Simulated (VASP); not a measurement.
# B2W (P6/mmm) in VASP: single point with PBEsol

Aim: the single point of B2W with PBEsol.

Everything below comes from runs of VASP 6.6.1. Logs are shortened: lines on timing, memory, paths and dates and some standing lists are left out, and cuts for length are marked.

### 1 Starting point

Symmetry: P6/mmm, No. 191, hexagonal system. The conventional cell has a = 3.020 Å, b = 3.020 Å, c = 3.050 Å, α = 90.00°, β = 90.00°, γ = 120.00°. B (site symmetry -6m2) has 3 B at 1.74 Å as nearest neighbours. W (site symmetry 6/mmm) is surrounded by 12 B at 2.32 Å.

### 2 Single point, PBEsol

Input file INCAR:

```
SYSTEM = B2W
ALGO     = Normal         ! electronic algorithm
EDIFF    = 1E-6           ! SCF threshold, eV
ENCUT    = 520            ! plane-wave cutoff, eV
GGA      = PS             ! functional
ISIF     = 2              ! what is computed and relaxed
ISMEAR   = 0              ! smearing method
LASPH    = .TRUE.         ! aspherical terms in the spheres
LCHARG   = .FALSE.        ! write CHGCAR
LREAL    = .FALSE.        ! projectors in reciprocal space
LWAVE    = .FALSE.        ! write WAVECAR
NBANDS   = 17             ! bands
NELM     = 60             ! most SCF steps
PREC     = Accurate       ! precision mode
SIGMA    = 0.05           ! smearing width, eV
```

Input file KPOINTS:

```
k-points
0
G
  14 14 12
  0 0 0
```

Input file POSCAR:

```
B2W
1.0
    3.0199996719      0.0000000000      0.0000000000
   -1.5099998360      2.6153964353      0.0000000000
    0.0000000000      0.0000000000      3.0499982340
B W
2 1
Direct
    0.3333333333      0.6666666667      0.5000000000
    0.6666666667      0.3333333333      0.5000000000
    0.0000000000      0.0000000000      0.0000000000
```

Potentials or basis: VASP PAW PBE potentials, release 64 (B, W_sv).

Command:

```sh
$ cat potpaw_PBE.64/B/POTCAR potpaw_PBE.64/W_sv/POTCAR > POTCAR
$ mpirun -np 1 vasp_std > vasp.out
```

OUTCAR:

```text
SYSTEM = B2W
   EDIFF = 1E-6
   ENCUT = 520
   GGA = PS
   ISIF = 2
   ISMEAR = 0
   LASPH = .TRUE.
   LREAL = .FALSE.
   NELM = 60
   PREC = Accurate

 ion  position               nearest neighbor table
   1  0.333  0.667  0.500-   2 1.74   2 1.74   2 1.74   3 2.32   3 2.32   3 2.32   3 2.32   3 2.32
                             3 2.32
   2  0.667  0.333  0.500-   1 1.74   1 1.74   1 1.74   3 2.32   3 2.32   3 2.32   3 2.32   3 2.32
                             3 2.32
   3  0.000  0.000  0.000-   1 2.32   2 2.32   1 2.32   2 2.32   2 2.32   2 2.32   1 2.32   1 2.32
                             2 2.32   2 2.32   1 2.32   1 2.32

  LATTYP: Found a hexagonal cell.
 ALAT       =     3.0199996719
 C/A-ratio  =     1.0099332998

  Lattice vectors:

 A1 = (   3.0199996719,   0.0000000000,   0.0000000000)
 A2 = (  -1.5099998360,   2.6153964353,   0.0000000000)
 A3 = (   0.0000000000,   0.0000000000,   3.0499982340)

Analysis of symmetry for initial positions (statically):
=====================================================================
 Subroutine PRICEL returns:
 Original cell was already a primitive cell.

 Routine SETGRP: Setting up the symmetry group for a
 hexagonal supercell.

 Subroutine GETGRP returns: Found 24 space group operations
 (whereof 24 operations were pure point group operations)
 out of a pool of 24 trial point group operations.

The static configuration has the point symmetry D_6h.

Analysis of symmetry for dynamics (positions and initial velocities):
=====================================================================
 Subroutine PRICEL returns:
 Original cell was already a primitive cell.

 Routine SETGRP: Setting up the symmetry group for a
 hexagonal supercell.

 Subroutine GETGRP returns: Found 24 space group operations
 (whereof 24 operations were pure point group operations)
 out of a pool of 24 trial point group operations.

The dynamic configuration has the point symmetry D_6h.

 Subroutine INISYM returns: Found 24 space group operations
 (whereof 24 operations are pure point group operations),
 and found     1 'primitive' translations

----------------------------------------------------------------------------------------

                                     Primitive cell

  volume of cell :      24.0904

  direct lattice vectors                    reciprocal lattice vectors
     3.019999672  0.000000000  0.000000000     0.331125864  0.191175607  0.000000000
    -1.509999836  2.615396435  0.000000000     0.000000000  0.382351213  0.000000000
     0.000000000  0.000000000  3.049998234     0.000000000  0.000000000  0.327869042

  length of vectors
     3.019999672  3.019999672  3.049998234     0.382351213  0.382351213  0.327869042

  position of ions in fractional coordinates (direct lattice)
     0.333333333  0.666666667  0.500000000
     0.666666667  0.333333333  0.500000000
     0.000000000  0.000000000  0.000000000

  ion indices of the primitive-cell ions
   primitive index   ion index
                 1           1
                 2           2
                 3           3

----------------------------------------------------------------------------------------

 KPOINTS: k-points

Automatic generation of k-mesh.
 Grid dimensions read from file:
 generate k-points for:   14   14   12

 Generating k-lattice:

  Cartesian coordinates                     Fractional coordinates (reciprocal lattice)
     0.023651847  0.013655400  0.000000000     0.071428571  0.000000000  0.000000000
     0.000000000  0.027310801  0.000000000     0.000000000  0.071428571  0.000000000
     0.000000000  0.000000000  0.027322420     0.000000000  0.000000000  0.083333333

  Length of vectors
     0.027310801  0.027310801  0.027322420

  Shift w.r.t. Gamma in fractional coordinates (k-lattice)
     0.000000000  0.000000000  0.000000000

 Subroutine IBZKPT returns following result:
 ===========================================

 Found    168 irreducible k-points:

 Following reciprocal coordinates:
            Coordinates               Weight
  0.000000  0.000000  0.000000      1.000000
  0.071429  0.000000  0.000000      6.000000
  0.142857  0.000000  0.000000      6.000000
  0.214286 -0.000000  0.000000      6.000000
  0.285714 -0.000000  0.000000      6.000000
  0.357143  0.000000  0.000000      6.000000
[... 16 lines left out ...]
  0.285714  0.285714  0.000000      6.000000
  0.357143  0.285714  0.000000      6.000000
 [... further k-points ...]
   k-points           NKPTS =    168   k-points in BZ     NKDIM =    168   number of bands    NBANDS=     17
   number of dos      NEDOS =    301   number of ions     NIONS =      3
   total plane-waves  NPLWV =  13824
   dimension x,y,z NGX =    24 NGY =   24 NGZ =   24
   dimension x,y,z NGXF=    48 NGYF=   48 NGZF=   48
   ions per type =               2   1
   NGX,Y,Z   is equivalent  to a cutoff of  13.21, 13.21, 13.08 a.u.
   NGXF,Y,Z  is equivalent  to a cutoff of  26.42, 26.42, 26.16 a.u.
 SYSTEM =  B2W
   PREC   = accura    normal or accurate (medium, high low for compatibility)
   ISTART =      0    job   : 0-new  1-cont  2-samecut
   ICHARG =      2    charge: 1-file 2-atom 10-const
   ISPIN  =      1    spin polarized calculation?
   LNONCOLLINEAR =      F non collinear calculations
   LSORBIT =      F    spin-orbit coupling
   LASPH  =      T    aspherical Exc in radial PAW
   ENCUT  =  520.0 eV  38.22 Ry    6.18 a.u.   5.62  5.62  5.67*2*pi/ulx,y,z
   NELM   =     60;   NELMIN=  2; NELMDL= -5     # of ELM steps
   EDIFF  = 0.1E-05   stopping-criterion for ELM
   LREAL  =      F    real-space projection
   EDIFFG = 0.1E-04   stopping-criterion for IOM
   NSW    =      0    number of steps for IOM
   IBRION =     -1    ionic relax: 0-MD 1-quasi-New 2-CG
   NFREE  =      0    steps in history (QN), initial steepest desc. (CG)
   ISIF   =      2    stress and relaxation
   ISYM   =      2    0-nonsym 1-usesym 2-fastsym
   POTIM  = 0.5000    time-step for ionic-motion
   TEBEG  =    0.0;   TEEND  =   0.0 temperature during run
   PSTRESS=    0.0 pullay stress
   NELECT =      20.0000    total number of electrons
   NUPDOWN=      -1.0000    fix difference up-down
   EMIN   =  10.00;   EMAX   =-10.00  energy-range for DOS
   EFERMI =   0.00;   METHOD = LEGACY
   ISMEAR =     0;   SIGMA  =   0.05  broadening in eV -4-tet -1-fermi 0-gaus
   EFERMI_NEDOS =   21; number of points for ismear=-14 and -15
   IALGO  =     38    algorithm
   IMIX   =      4    mixing-type and parameters
     AMIX     =   0.40;   BMIX     =  1.00
     AMIX_MAG =   1.60;   BMIX_MAG =  1.00
  volume/ion in A,a.u.               =       8.03        54.19
  Fermi-wavevector in a.u.,A,eV,Ry     =   1.538639  2.907607 32.210581  2.367411
  Thomas-Fermi vector in A             =   2.644979
   LORBIT       =      0    0 simple, 1 ext, 2 COOP (PROOUT), +10 PAW based schemes
   GGA     = PS    functional components
   LHFCALC =     F    Hartree Fock is set to
   AEXX    =    0.0000 exact exchange contribution
   IVDW    =     0    specifies the selected vdW correction
   LEPSILON=     F    determine dielectric tensor
   LRPA    =     F    only Hartree local field effects (RPA)
 non-spin polarized calculation
 Gauss-broadening in eV      SIGMA  =   0.05
  energy-cutoff  :      520.00
  volume of cell :       24.09
 maximum number of plane-waves:       672
 NGX is ok and might be reduce to    24
   NGX = 11   NGY = 11   NGZ = 11

 number of electron      19.9999997 magnetization

 Free energy of the ion-electron system (eV)
  ---------------------------------------------------
  ext. energy  EPLUGINS =         0.00000000
  ---------------------------------------------------
  free energy    TOTEN  =       -28.02529924 eV

  energy without entropy =      -28.02353812  energy(sigma->0) =      -28.02441868

 E-fermi :  13.5299     XC(G=0): -14.1233

 val. band max:       13.5275288416   @ k =   0.2143   0.2143   0.0833
 cond. band min:      13.5329417961   @ k =   0.0714   0.0000   0.3333
 fundamental gap:      0.0054129545
 Fermi energy:        13.5298656033

 k-point     1 :       0.0000    0.0000    0.0000
  band No.  band energies     occupation
      1     -61.5860      2.00000
      2     -25.9427      2.00000
      3     -25.6699      2.00000
      4     -25.6699      2.00000
      5      -3.2492      2.00000
      6       7.2283      2.00000
[... 9 lines left out ...]
     16      17.2500      0.00000
     17      21.2235      0.00000

 k-point     2 :       0.0714    0.0000    0.0000
  band No.  band energies     occupation
      1     -61.5842      2.00000
      2     -25.9380      2.00000
      3     -25.7015      2.00000
      4     -25.6772      2.00000
      5      -3.1276      2.00000
      6       6.9768      2.00000
[... 9 lines left out ...]
     16      18.2877      0.00000
     17      20.8530      0.00000

 k-point     3 :       0.1429    0.0000    0.0000
  band No.  band energies     occupation
      1     -61.5791      2.00000
      2     -25.9248      2.00000
      3     -25.7891      2.00000
      4     -25.6977      2.00000
      5      -2.7731      2.00000
      6       6.3294      2.00000
[... 9 lines left out ...]
     16      19.8501      0.00000
     17      20.1144      0.00000

 k-point     4 :       0.2143   -0.0000    0.0000
  band No.  band energies     occupation
      1     -61.5717      2.00000
      2     -25.9136      2.00000
      3     -25.9057      2.00000
      4     -25.7271      2.00000
      5      -2.2149      2.00000
      6       5.4787      2.00000
[... 9 lines left out ...]
     16      20.3989      0.00000
     17      21.6022      0.00000
[... 343 lines left out ...]
      1     -61.5463      2.00000
      2     -26.1953      2.00000
      3     -25.9618      2.00000
      4     -25.8398      2.00000
      5       1.3465      2.00000
      6       2.6664      2.00000
[... 9 lines left out ...]
     16      22.9225      0.00000
     17      25.4973      0.00000

 k-point    23 :       0.2857    0.2857    0.0000
  band No.  band energies     occupation
      1     -61.5459      2.00000
      2     -26.1613      2.00000
      3     -26.0053      2.00000
      4     -25.8387      2.00000
      5       1.4002      2.00000
      6       3.1619      2.00000
[... 9 lines left out ...]
     16      24.0033      0.00000
     17      24.9059      0.00000

 k-point    24 :       0.3571    0.2857    0.0000
  band No.  band energies     occupation
      1     -61.5448      2.00000
      2     -26.1410      2.00000
      3     -26.0489      2.00000
      4     -25.8357      2.00000
      5       2.2238      2.00000
      6       2.6233      2.00000
[... 9 lines left out ...]
     16      23.9398      0.00000
     17      25.1610      0.00000

 [... further k-points ...]

------------------------ aborting loop because EDIFF is reached ----------------------------------------

  FORCE on cell =-STRESS in cart. coord.  units (eV):
  Direction    XX          YY          ZZ          XY          YZ          ZX
  --------------------------------------------------------------------------------------
  -------------------------------------------------------------------------------------
  Total        3.8514845      3.8514845      6.1993404     -0.0000000      0.0000000      0.0000000
  in kB      256.1502154    256.1502154    412.2987829     -0.0000000      0.0000000      0.0000000
  external PRESSURE =     308.1997379 kB  Pullay stress =       0.0000000 kB

 VOLUME and BASIS-vectors are now :
 -----------------------------------------------------------------------------
  energy-cutoff  :      520.00
  volume of cell :       24.09
      direct lattice vectors                 reciprocal lattice vectors
     3.019999672  0.000000000  0.000000000     0.331125864  0.191175607  0.000000000
    -1.509999836  2.615396435  0.000000000     0.000000000  0.382351213  0.000000000
     0.000000000  0.000000000  3.049998234     0.000000000  0.000000000  0.327869042

 POSITION                                       TOTAL-FORCE (eV/Angst)
 -----------------------------------------------------------------------------------
     -0.00000      1.74360      1.52500         0.000000     -0.000000     -0.000000
      1.51000      0.87180      1.52500        -0.000000      0.000000      0.000000
      0.00000      0.00000      0.00000         0.000000      0.000000      0.000000
 -----------------------------------------------------------------------------------
    total drift:                               -0.000000      0.000000      0.000000

  FREE ENERGIE OF THE ION-ELECTRON SYSTEM (eV)
  ---------------------------------------------------
  free  energy   TOTEN  =       -28.0252992394 eV

  energy  without entropy=      -28.0235381167  energy(sigma->0) =      -28.02441868
```

Run time: 27 s. Hardware: 1 thread of Intel Xeon Platinum 8259CL at 2.50GHz (Skylake/Cascade Lake), shared host; peak memory 0.19 GiB.

Results:

* Free energy: -28.0253 eV
* Pressure: 30.8 GPa
* Band gap on the k mesh: none (metal or under the smearing width)

Caveat: the pressure on the cell as given is tens of GPa; the PAW data sets were made with another functional, which shifts forces and pressure a little. The run has no spin-orbit coupling, so splittings on W are missing.
